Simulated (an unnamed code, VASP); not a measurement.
# Cross-check of In2Pt (Damiaoite) between VASP and the unnamed code

Wanted: the spread between two codes on one cell, functional and k mesh. The cell is taken from a series of VASP runs on this material, whose earlier steps may have relaxed, scaled or displaced it; both programs get it as it stands.

Program: the unnamed code. Level of theory: plane waves, with VASP 6.6.1 beside it; relaxation of cell and atoms at PBEsol. Results are calculated unless marked as measured.

### Step 1. Set-up

The structure is cubic, space group Fm-3m (No. 225). The conventional cell has a = 6.364 Å, b = 6.364 Å, c = 6.364 Å, α = 90.00°, β = 90.00°, γ = 90.00°. Nearest to Pt lie 8 In at 2.76 Å. In has 4 Pt at 2.76 Å nearest. Farther neighbours are not listed.

### Step 2. VASP: relaxation of cell and atoms, PBEsol

The relaxed volume is the usual yardstick between codes: its relative difference is about their pressure difference at one cell divided by the bulk modulus.

Lines of VASP's logs that name or quote its potential files are left out.

Contents of INCAR:

```
SYSTEM = In2Pt
PREC = Accurate
ENCUT = 520
EDIFF = 1E-07
NELM = 100
ISMEAR = 1
SIGMA = 0.15
LREAL = .FALSE.
ALGO = Normal
GGA = PS
NBANDS = 24
LASPH = .TRUE.
LORBIT = 11
LWAVE = .FALSE.
LCHARG = .FALSE.
KPAR = 4
IBRION = 2
NSW = 50
ISIF = 3
EDIFFG = -0.005
```

Contents of POSCAR:

```
In2Pt
1.0
    0.0000000000      3.1820000000      3.1820000000
    3.1820000000      0.0000000000      3.1820000000
    3.1820000000      3.1820000000      0.0000000000
Pt In
1 2
Direct
    0.0000000000      0.0000000000      0.0000000000
    0.7500000000      0.7500000000      0.7500000000
    0.2500000000      0.2500000000      0.2500000000
```

Contents of KPOINTS:

```
Automatic mesh
0
Gamma
14 14 14
0 0 0
```

Potentials, in the order of the species: Pt and In_d (PBE family, release 64).

Launch:

```console
$ mpirun -np 4 vasp_std
```

Numbers of over 12 decimals in the logs are rounded to 6 here.

The program printed:

```text
[banner, memory and clock lines left out]
running    4 mpi-ranks, on    1 nodes
 distrk:  each k-point on    1 cores,    4 groups
 distr:  one band on    1 cores,    1 groups

 POSCAR found type information on POSCAR PtIn
 POSCAR found :  2 types and       3 ions
|                                                                             |
|               ----> ADVICE to this user running VASP <----                  |
|                                                                             |
|     You enforced a specific xc type in the INCAR file but a different       |
|     [... a line on the potential file left out ...]
|     I HOPE YOU KNOW WHAT YOU ARE DOING!                                     |
|                                                                             |

 LDA part: xc-table for (Slater+PW92), standard interpolation
 POSCAR, INCAR and KPOINTS ok, starting setup
 FFT: planning ... GRIDC
 FFT: planning ... GRID_SOFT
 FFT: planning ... GRID
 WAVECAR not read
 entering main loop
       N       E                     dE             d eps       ncg     rms          rms(c)
DAV:   1     0.321615820109E+03    0.32162E+03   -0.17701E+04  5008   0.204E+03
DAV:   2     0.125630307688E+02   -0.30905E+03   -0.29749E+03  5136   0.457E+02
DAV:   3    -0.140209410083E+02   -0.26584E+02   -0.26132E+02  6208   0.148E+02
DAV:   4    -0.147641067826E+02   -0.74317E+00   -0.74213E+00  5728   0.257E+01
DAV:   5    -0.148033268800E+02   -0.39220E-01   -0.39219E-01  7912   0.513E+00    0.842E+00
DAV:   6    -0.144748032019E+02    0.32852E+00   -0.79636E-01  5768   0.965E+00    0.360E+00
DAV:   7    -0.143975643498E+02    0.77239E-01   -0.11198E-01  7112   0.527E+00    0.179E+00
DAV:   8    -0.143804348013E+02    0.17130E-01   -0.39565E-02  6488   0.159E+00    0.410E-01
DAV:   9    -0.143795187842E+02    0.91602E-03   -0.45169E-03  6776   0.999E-01    0.115E-01
DAV:  10    -0.143795649861E+02   -0.46202E-04   -0.23734E-04  7472   0.195E-01    0.436E-02
DAV:  11    -0.143795760487E+02   -0.11063E-04   -0.24556E-05  5720   0.429E-02    0.498E-03
DAV:  12    -0.143795778849E+02   -0.18362E-05   -0.20742E-06  6128   0.109E-02    0.390E-03
DAV:  13    -0.143795777546E+02    0.13036E-06   -0.34739E-07  4808   0.366E-03    0.707E-04
DAV:  14    -0.143795776962E+02    0.58343E-07   -0.24698E-08  4480   0.144E-03
   1 F= -.14379578E+02 E0= -.14379839E+02  d E =-.143796E+02
[...]
2 F= -.14379482E+02 E0= -.14379741E+02  d E =0.954515E-04
[...]
3 F= -.14379887E+02 E0= -.14380147E+02  d E =-.308970E-03
[...]
4 F= -.14379846E+02 E0= -.14380107E+02  d E =-.268386E-03
[...]
5 F= -.14379868E+02 E0= -.14380129E+02  d E =-.290795E-03
 curvature:  -0.10 expect dE=-0.381E-05 dE for cont linesearch -0.381E-05
 ZBRENT: interpolating
 opt :   0.5134  next Energy=   -14.379876 (dE=-0.299E-03)
 bond charge predicted
       N       E                     dE             d eps       ncg     rms          rms(c)
DAV:   1    -0.143799608210E+02   -0.92348E-04   -0.17986E-03  6000   0.646E-01    0.553E-02
DAV:   2    -0.143798884104E+02    0.72411E-04   -0.20036E-04  5776   0.188E-01    0.194E-02
DAV:   3    -0.143798806157E+02    0.77947E-05   -0.19195E-05  7048   0.762E-02    0.782E-03
DAV:   4    -0.143798799996E+02    0.61606E-06   -0.36481E-06  6928   0.281E-02    0.714E-03
DAV:   5    -0.143798800136E+02   -0.13957E-07   -0.97561E-08  2816   0.271E-03
   6 F= -.14379880E+02 E0= -.14380141E+02  d E =-.302317E-03
 curvature:  -0.20 expect dE=-0.111E-05 dE for cont linesearch -0.111E-05
 trial: gam= 0.00000 g(F)=  0.138E-49 g(S)=  0.562E-05 ort =-0.866E-04 (trialstep = 0.903E+00)
 search vector abs. value=  0.562E-05
 reached required accuracy - stopping structural energy minimisation
```

Parts of OUTCAR (step 2):

```text
ion  position               nearest neighbor table
   1  0.000  0.000  0.000-   2 2.76   2 2.76   2 2.76   3 2.76   3 2.76   3 2.76   3 2.76   2 2.76

  LATTYP: Found a face centered cubic cell.
 ALAT       =     6.3640000000

 Subroutine GETGRP returns: Found 48 space group operations
 (whereof 48 operations were pure point group operations)

The static configuration has the point symmetry O_h .

 Found    104 irreducible k-points:

   k-points           NKPTS =    104   k-points in BZ     NKDIM =    104   number of bands    NBANDS=     24

   dimension x,y,z NGX =    36 NGY =   36 NGZ =   36
   dimension x,y,z NGXF=    72 NGYF=   72 NGZF=   72

   ENCUT  =  520.0 eV  38.22 Ry    6.18 a.u.   8.37  8.37  8.37*2*pi/ulx,y,z

   NELECT =      36.0000    total number of electrons

 k-points in reciprocal lattice and weights: Automatic mesh
   0.00000000  0.00000000  0.00000000       0.000
   0.07142857  0.00000000  0.00000000       0.003
   0.14285714  0.00000000  0.00000000       0.003
   0.21428571  0.00000000  0.00000000       0.003
   0.28571429  0.00000000  0.00000000       0.003
   0.35714286  0.00000000  0.00000000       0.003
   0.42857143  0.00000000  0.00000000       0.003
   0.50000000  0.00000000  0.00000000       0.001
   0.07142857  0.07142857  0.00000000       0.002
[...]
-0.28571429  0.42857143  0.21428571       0.009
  -0.28571429  0.50000000  0.21428571       0.004

 average (electrostatic) potential at core
       1 -65.3837       2 -92.5096       3 -92.5096

 E-fermi :   8.3675

 k-point     1 :       0.0000    0.0000    0.0000
  band No.  band energies     occupation
    ...
     12       4.1306      2.00000
     13       4.1306      2.00000
     14       4.1306      2.00000
     15       5.5185      2.00000
     16       5.5185      2.00000
     17       9.3420     -0.00000
     18      12.7803      0.00000
     19      12.7803      0.00000
     20      12.7803      0.00000
     21      13.0845      0.00000
    ...

 k-point     2 :       0.0714    0.0000    0.0000
  band No.  band energies     occupation
    ...
     12       4.0459      2.00000
     13       4.1571      2.00000
     14       4.1571      2.00000
     15       5.5050      2.00000
     16       5.5050      2.00000
     17       9.3699     -0.00000
     18      11.5990      0.00000
     19      12.3024      0.00000
     20      12.3024      0.00000
     21      13.4728      0.00000
    ...

 k-point     3 :       0.1429    0.0000    0.0000
  band No.  band energies     occupation
    ...
     12       3.8180      2.00000
     13       4.2305      2.00000
     14       4.2305      2.00000
     15       5.4713      2.00000
     16       5.4713      2.00000
     17       9.1338     -0.00000
     18      10.6515     -0.00000
     19      11.7049      0.00000
     20      11.7049      0.00000
     21      13.4886      0.00000
    ...

  Total       -0.0107889     -0.0107889     -0.0107889      0.0000000     -0.0000000      0.0000000
  in kB       -0.2671596     -0.2671596     -0.2671596      0.0000000     -0.0000000      0.0000000
  external PRESSURE =      -0.2671596 kB  Pullay stress =       0.0000000 kB

  energy-cutoff  :      520.00
  volume of cell :       64.70
      direct lattice vectors                 reciprocal lattice vectors
     0.000000000  3.186369361  3.186369361    -0.156918406  0.156918406  0.156918406
     3.186369361 -0.000000000  3.186369361     0.156918406 -0.156918406  0.156918406
     3.186369361  3.186369361 -0.000000000     0.156918406  0.156918406 -0.156918406

 POSITION                                       TOTAL-FORCE (eV/Angst)
 -----------------------------------------------------------------------------------
      0.00000      0.00000      0.00000         0.000000      0.000000      0.000000
      4.77955      4.77955      4.77955        -0.000000     -0.000000     -0.000000
      1.59318      1.59318      1.59318         0.000000      0.000000      0.000000
 -----------------------------------------------------------------------------------
    total drift:                                0.000000      0.000000      0.000000

  FREE ENERGIE OF THE ION-ELECTRON SYSTEM (eV)
  ---------------------------------------------------
  free  energy   TOTEN  =       -14.3798800136 eV

  energy  without entropy=      -14.3806626956  energy(sigma->0) =      -14.38014091

 reached required accuracy - stopping structural energy minimisation

 total charge
# of ion       s       p       d       tot
------------------------------------------
    1        0.722   0.520   8.189   9.430
    2        0.848   0.705   9.896  11.448
    3        0.848   0.705   9.896  11.448
--------------------------------------------------
tot          2.417   1.929  27.980  32.327

[... 3 further parts left out ...]
```

CONTCAR:

```
In2Pt
   1.00000000000000
     0.0000000000000000    3.1863693609222166    3.1863693609222166
     3.1863693609222166   -0.0000000000000000    3.1863693609222166
     3.1863693609222166    3.1863693609222166   -0.0000000000000000
  Pt              In
     1     2
Direct
     0.0000000000000000    0.0000000000000000    0.0000000000000000
     0.7500000000000000    0.7500000000000000    0.7500000000000000
     0.2500000000000000    0.2500000000000000    0.2500000000000000
```

### Step 3. The unnamed code: relaxation of cell and atoms, PBEsol

The unnamed code runs on its default PAW (the set named soft_2) files.

The same cell, functional, mesh and smearing now go to the unnamed code, which takes its cutoff from its data sets.

Contents of input.yaml:

```yaml
crystal:
  lattice:
    - [0.0, 3.182, 3.182]
    - [3.182, 0.0, 3.182]
    - [3.182, 3.182, 0.0]
  atoms:
    - { symbol: Pt, position: [0.0, 0.0, 0.0] }
    - { symbol: In, position: [0.75, 0.75, 0.75] }
    - { symbol: In, position: [0.25, 0.25, 0.25] }
hamiltonian:
  xc: pbesol
  pseudopotentials: { kind: paw }
kpoints:
  mp_grid: { grid: [14, 14, 14] }
scf:
  occupations: { method: methfessel_paxton, width: 0.15 }
relax:
  f_tol: 0.01
  max_steps: 60
  cell: { stress_tol: 0.05 }
output:
  forces: true
  stress: true
```

Launch:

```console
$ dft run input.yaml --threads 4 --pin off --max-ram 9216MiB --backend cpu --events-out ev --progress --plain --runs-dir out
```

The program printed:

```text
Engine: dft, aarch64-unknown-linux-gnu
Pseudopotentials: kind: paw
Pseudopotential: Pt, paw, valence charge 18, recommended cutoff 420 eV (normal), Pt.paw
Pseudopotential: In, paw, valence charge 13, recommended cutoff 420 eV (normal), In.paw
Functional definition: PBEsol
  exchange = pbesol_x
  correlation = pbesol_c
Crystal: 3 atoms, lattice volume = 64.436 Å³
Basis set: ecut = 420 eV, 1243 PW (Γ), exchange–correlation on 64×64×64 points (8 copies of the dense FFT grid, shifted against one another)
Bands: 27, of which v1, the nominal top of the filled ones, is band 22 counted from 1 (21 counted from 0)
Symmetry: 48 space group operations
Space group: Fm-3m (ITA 225), of the structure as read, at distance tolerance 4.0e-5 Å
k-points: 104 of 2744
Non-local potential: Pt, projectors of the file, l = 0: 3, l = 1: 2, l = 2: 2, l = 3: 1
Non-local potential: In, projectors of the file, l = 0: 2, l = 1: 2, l = 2: 2, l = 3: 2
PAW form: soft (Blöchl's): semilocal exchange-correlation on the pseudo side does not see the compensation charge
PAW frozen core: Pt, regenerated for the run's functional, and the local potential with it (the file was generated under x = pbe(κ = 0.804, μ = 0.219515), c = pbe(β = 0.066725))
PAW frozen core: In, regenerated for the run's functional, and the local potential with it (the file was generated under x = pbe(κ = 0.804, μ = 0.219515), c = pbe(β = 0.066725))
PAW one-centre angular grid: Pt, 590 points (default); XC on 64 Gauss nodes
PAW one-centre angular grid: In, 590 points (default); XC on 64 Gauss nodes
Initial density: superposition of atomic densities (neutral atoms: chi_scale 0, normalization atom), corrected by the library's trained network
Initial wavefunctions: pseudopotential atomic-orbital guess
Functional: x = pbesol(κ = 0.804, μ = 0.123457), c = pbesol(β = 0.046)
SCF iter   1: F=—  HF=-23436.086667 eV  |F-HF|=—  |Δ(HF+E_count)|=         —  Δρ=4.79e-3  dr2=1.35e-2  ethr=1.77e-3  ⟨swp⟩=5.6  Hψ=11197  notcnv=0
preconditioner: auto → LDOS  [metal: Δε(μ)=0.062 eV  Ē_g=14.004 eV  σ=0.150 eV  W_gap=0.33  n_scr=14 (ndim 8)  ℏωp=27.8 eV  f_vac=0.035  D(μ)=1.06/eV (n_scr^D=8)  β→1.0]
SCF iter   2: F=—  HF=-23436.086079 eV  |F-HF|=—  |Δ(HF+E_count)|=   5.88e-4  S|Δr|=    0.00e0  Δρ=3.92e-3  dr2=8.14e-3  ethr=3.06e-5  ⟨swp⟩=2.0  Hψ=5499  notcnv=0
preconditioner: auto → Kerker (q_TF=auto, 2.560 Å⁻¹)  [metal: Δε(μ)=0.056 eV  Ē_g=14.096 eV  σ=0.150 eV  W_gap=0.30  n_scr=14 (ndim 8)  ℏωp=27.8 eV  f_vac=0.035  D(μ)=1.04/eV (n_scr^D=0)  β→0.5]
SCF iter   3: F=—  HF=-23436.082846 eV  |F-HF|=—  |Δ(HF+E_count)|=   3.23e-3  S|Δr|=    0.00e0  Δρ=4.21e-4  dr2=7.75e-5  ethr=1.85e-5  ⟨swp⟩=2.0  Hψ=4555  notcnv=0
SCF iter   4: F=—  HF=-23436.082851 eV  |F-HF|=—  |Δ(HF+E_count)|=   4.97e-6  S|Δr|=    0.00e0  Δρ=7.76e-5  dr2=6.99e-6  ethr=1.76e-7  ⟨swp⟩=2.0  Hψ=4866  notcnv=0
SCF iter   5: F=—  HF=-23436.082851 eV  |F-HF|=—  |Δ(HF+E_count)|=   3.64e-7  S|Δr|=    0.00e0  Δρ=4.40e-5  dr2=1.45e-6  ethr=1.59e-8  ⟨swp⟩=1.9  Hψ=3142  notcnv=0
SCF iter   6: F=—  HF=-23436.082851 eV  |F-HF|=—  |Δ(HF+E_count)|=   3.41e-7  S|Δr|=    0.00e0  Δρ=1.42e-5  dr2=1.49e-7  ethr=3.30e-9  ⟨swp⟩=2.2  Hψ=3759  notcnv=0
SCF iter   7: F=-23436.082851 eV  HF=-23436.082851 eV  |F-HF|=9.57e-9  |Δ(HF+E_count)|=   2.67e-8  S|Δr|=    0.00e0  Δρ=5.04e-6  dr2=3.88e-8  ethr=2.27e-10  ⟨swp⟩=4.0  Hψ=8554  notcnv=0
SCF 1 converged in 7 iterations: F = -23436.082851 eV  dr2 = 3.88e-8
  greatest PAW one-centre occupation: 1.000 electrons in one spin orbital (limit 2), on the Pt atom at site 0 (counted from 0), in its partial waves of l = 0
relax step   1: F+E_penalty+E_count = -23436.08285104 eV  Δ(F+E_penalty+E_count) = +0.000e0 eV  max|allowed force component| = 4.318e-17 eV/Å  Δτ_max = 0.0000 Å  P = +0.414 GPa  Ω = 64.436 Å³  (7 SCF iters, dr2 threshold 1.00e-7 eV, accepted)
[...]
relax step   2: F+E_penalty+E_count = -23436.08219903 eV  Δ(F+E_penalty+E_count) = +6.520e-4 eV  max|allowed force component| = 1.773e-16 eV/Å  Δτ_max = 0.0000 Å  P = -0.617 GPa  Ω = 65.057 Å³  energy of the carried Pulay correction = -2.387e-4 eV  (4 SCF iters, dr2 threshold 3.00e-7 eV, rejected (line search))
[...]
relax step   3: F+E_penalty+E_count = -23436.08307062 eV  Δ(F+E_penalty+E_count) = -2.196e-4 eV  max|allowed force component| = 1.650e-16 eV/Å  Δτ_max = 0.0000 Å  P = -0.005 GPa  Ω = 64.684 Å³  energy of the carried Pulay correction = -9.559e-5 eV  (7 SCF iters, accepted)
[...]
relax step   4: F+E_penalty+E_count = -23436.08316453 eV  Δ(F+E_penalty+E_count) = -9.391e-5 eV  max|allowed force component| = 1.557e-16 eV/Å  Δτ_max = 0.0000 Å  P = -0.006 GPa  Ω = 64.684 Å³  stress off target by 5.84e-3 GPa  SCF on the basis re-selected at this cell (its energy is not comparable with the rows above)  (4 SCF iters)
basis re-selected at this cell: Δ(F+E_penalty+E_count) = -9.391e-5 eV, ΔP = -0.001 GPa vs the last step (what re-selecting the basis moved, of the pressure what is left beyond the Pulay correction that the steps carried, after the strain that the cell walked since its last selection, with what the two solves' SCF thresholds leave and, on support functions, any second-order correction that the steps lacked; it is no m [...]
SCF converged after 4 iterations
Stability not checked: this state was not tested for a lower state beside it, because cold or Methfessel-Paxton smearing, or corrected tetrahedra, fill the levels in a way that the test cannot read (fill_not_monotonic; see scf.lower_state_search)
Free energy (F): -23436.083165 eV
Harris-Foulkes:  -23436.083165 eV  (|F-HF|=7.28e-12)
Internal energy: -23436.083956 eV  (E = F + TS)
E sigma→0 (E₀):  -23436.083362 eV
Entropy (-TS):   0.000792 eV (0.264 meV/atom)
Fermi energy:    13.398339 eV
--- Per-component energies (eV) ---
  E_band       = -270.512376
  E_kinetic    = 1128.355263
  E_local      = -4338.025127  (includes V_loc(G=0)·N_el)
  E_nonlocal   = 939.580798
  E_hartree    = 1701.664270
  E_xc         = -688.747563
  E_vxc        = -504.227569  (∫ρ·V_xc dr)
  E_paw        = -17485.973763  (= ΣΔE_a)
  E_vpaw       = -899.524682  (= ΣTr[D̂ρ^β])
  E_aug_tail   = 0.000228  (compensation charges beyond the density's cutoff)
  E_ewald      = -4693.696849
  E_core_change = 0.758786  (= ΣΔE_core)
  E_smearing   = 0.000792  (= −TS)
  E_closure    = -0.000000  (closes the sum)
  Σ components = -23436.083165   (vs F -23436.083165, Δ=0.00e0)
--- Forces (eV/Å), atoms counted from 1 ---
  atom   1  Pt    -0.00000000     0.00000000     0.00000000
  atom   2  In     0.00000000    -0.00000000    -0.00000000
  atom   3  In    -0.00000000     0.00000000     0.00000000
  max |Σ_I F_I| component: 9.25e-18 eV/Å
--- Stress (GPa, compression-positive) ---
       -0.005836       0.000000       0.000000
        0.000000      -0.005836      -0.000000
        0.000000      -0.000000      -0.005836
  P = ⅓ Tr σ = -0.0058 GPa (-0.058 kbar)
--- Relaxed structure (3 steps of the walk, 2 accepted, 1 SCFs on fresh bases) ---
  F+E_penalty+E_count = -23436.08316453 eV   max|allowed force component| = 1.557e-16 eV/Å   (the final SCF, on the basis selected at the relaxed cell)
  cell:  # Å, volume = 64.6841 Å³
    - [0, 3.186074, 3.186074]
    - [3.186074, 0, 3.186074]
    - [3.186074, 3.186074, 0]
  atoms:
    - { symbol: Pt, position: [0, 0, 0] }
    - { symbol: In, position: [0.750000, 0.750000, 0.750000] }
    - { symbol: In, position: [0.25, 0.25, 0.25] }
```

It took 15 s on 4 threads of Arm Neoverse N1, shared host; peak memory 0.47 GiB.

### Step 4. Side by side

Known differences besides the potentials themselves: both relaxations stop at a tolerance, which leaves soft axes loose, and VASP keeps its plane-wave basis; the data sets hold 44 valence electrons in the unnamed code (default PAW (the set named soft_2) files) and 36 in VASP; the cutoff is 420 eV in the unnamed code and 520 eV in VASP; the unnamed code makes its cores anew for this functional, VASP keeps those of its PBE data sets; the unnamed code adds a Pulay correction to the stress that steers its cell, VASP none. Total energies have different zeros and are not compared.

The two programs side by side:

```tsv
quantity	unnamed code	VASP	difference
volume (Å³)	64.68	64.70	-0.03 %
edge a after relaxation, in the typed setting (Å)	4.506	4.506	-0.01 %
```

The walks stopped with -0.01 GPa left in the unnamed code and -0.03 GPa in VASP; each walk ends within a tolerance, so the volume difference is uncertain by about these residues over the bulk modulus, most in soft cells.

### Step 5. Outcome

```json
{
  "difference in volume (relaxation of cell and atoms, PBEsol)": "-0.028 %"
}
```

The difference in volume is -0.028 % (relaxation of cell and atoms, PBEsol), within the 1.2 % picked in this series as the mark of a large difference, as far as the stopping tolerances let one tell. How closely two codes agree says nothing of how well the functional describes the real material.

[Lines on the potential files, build, host, timing and source positions are cut from VASP's logs without a mark.]

[Logs are printed without paths, hosts, clocks, repeated set-up lines and the standing remarks that a program may print on its own settings, such as how far it seeks lower states.]

[Hosts, paths, dates, database ids (printed as entryN), source tags and the programs' standing remarks are cut or masked in the printed files.]
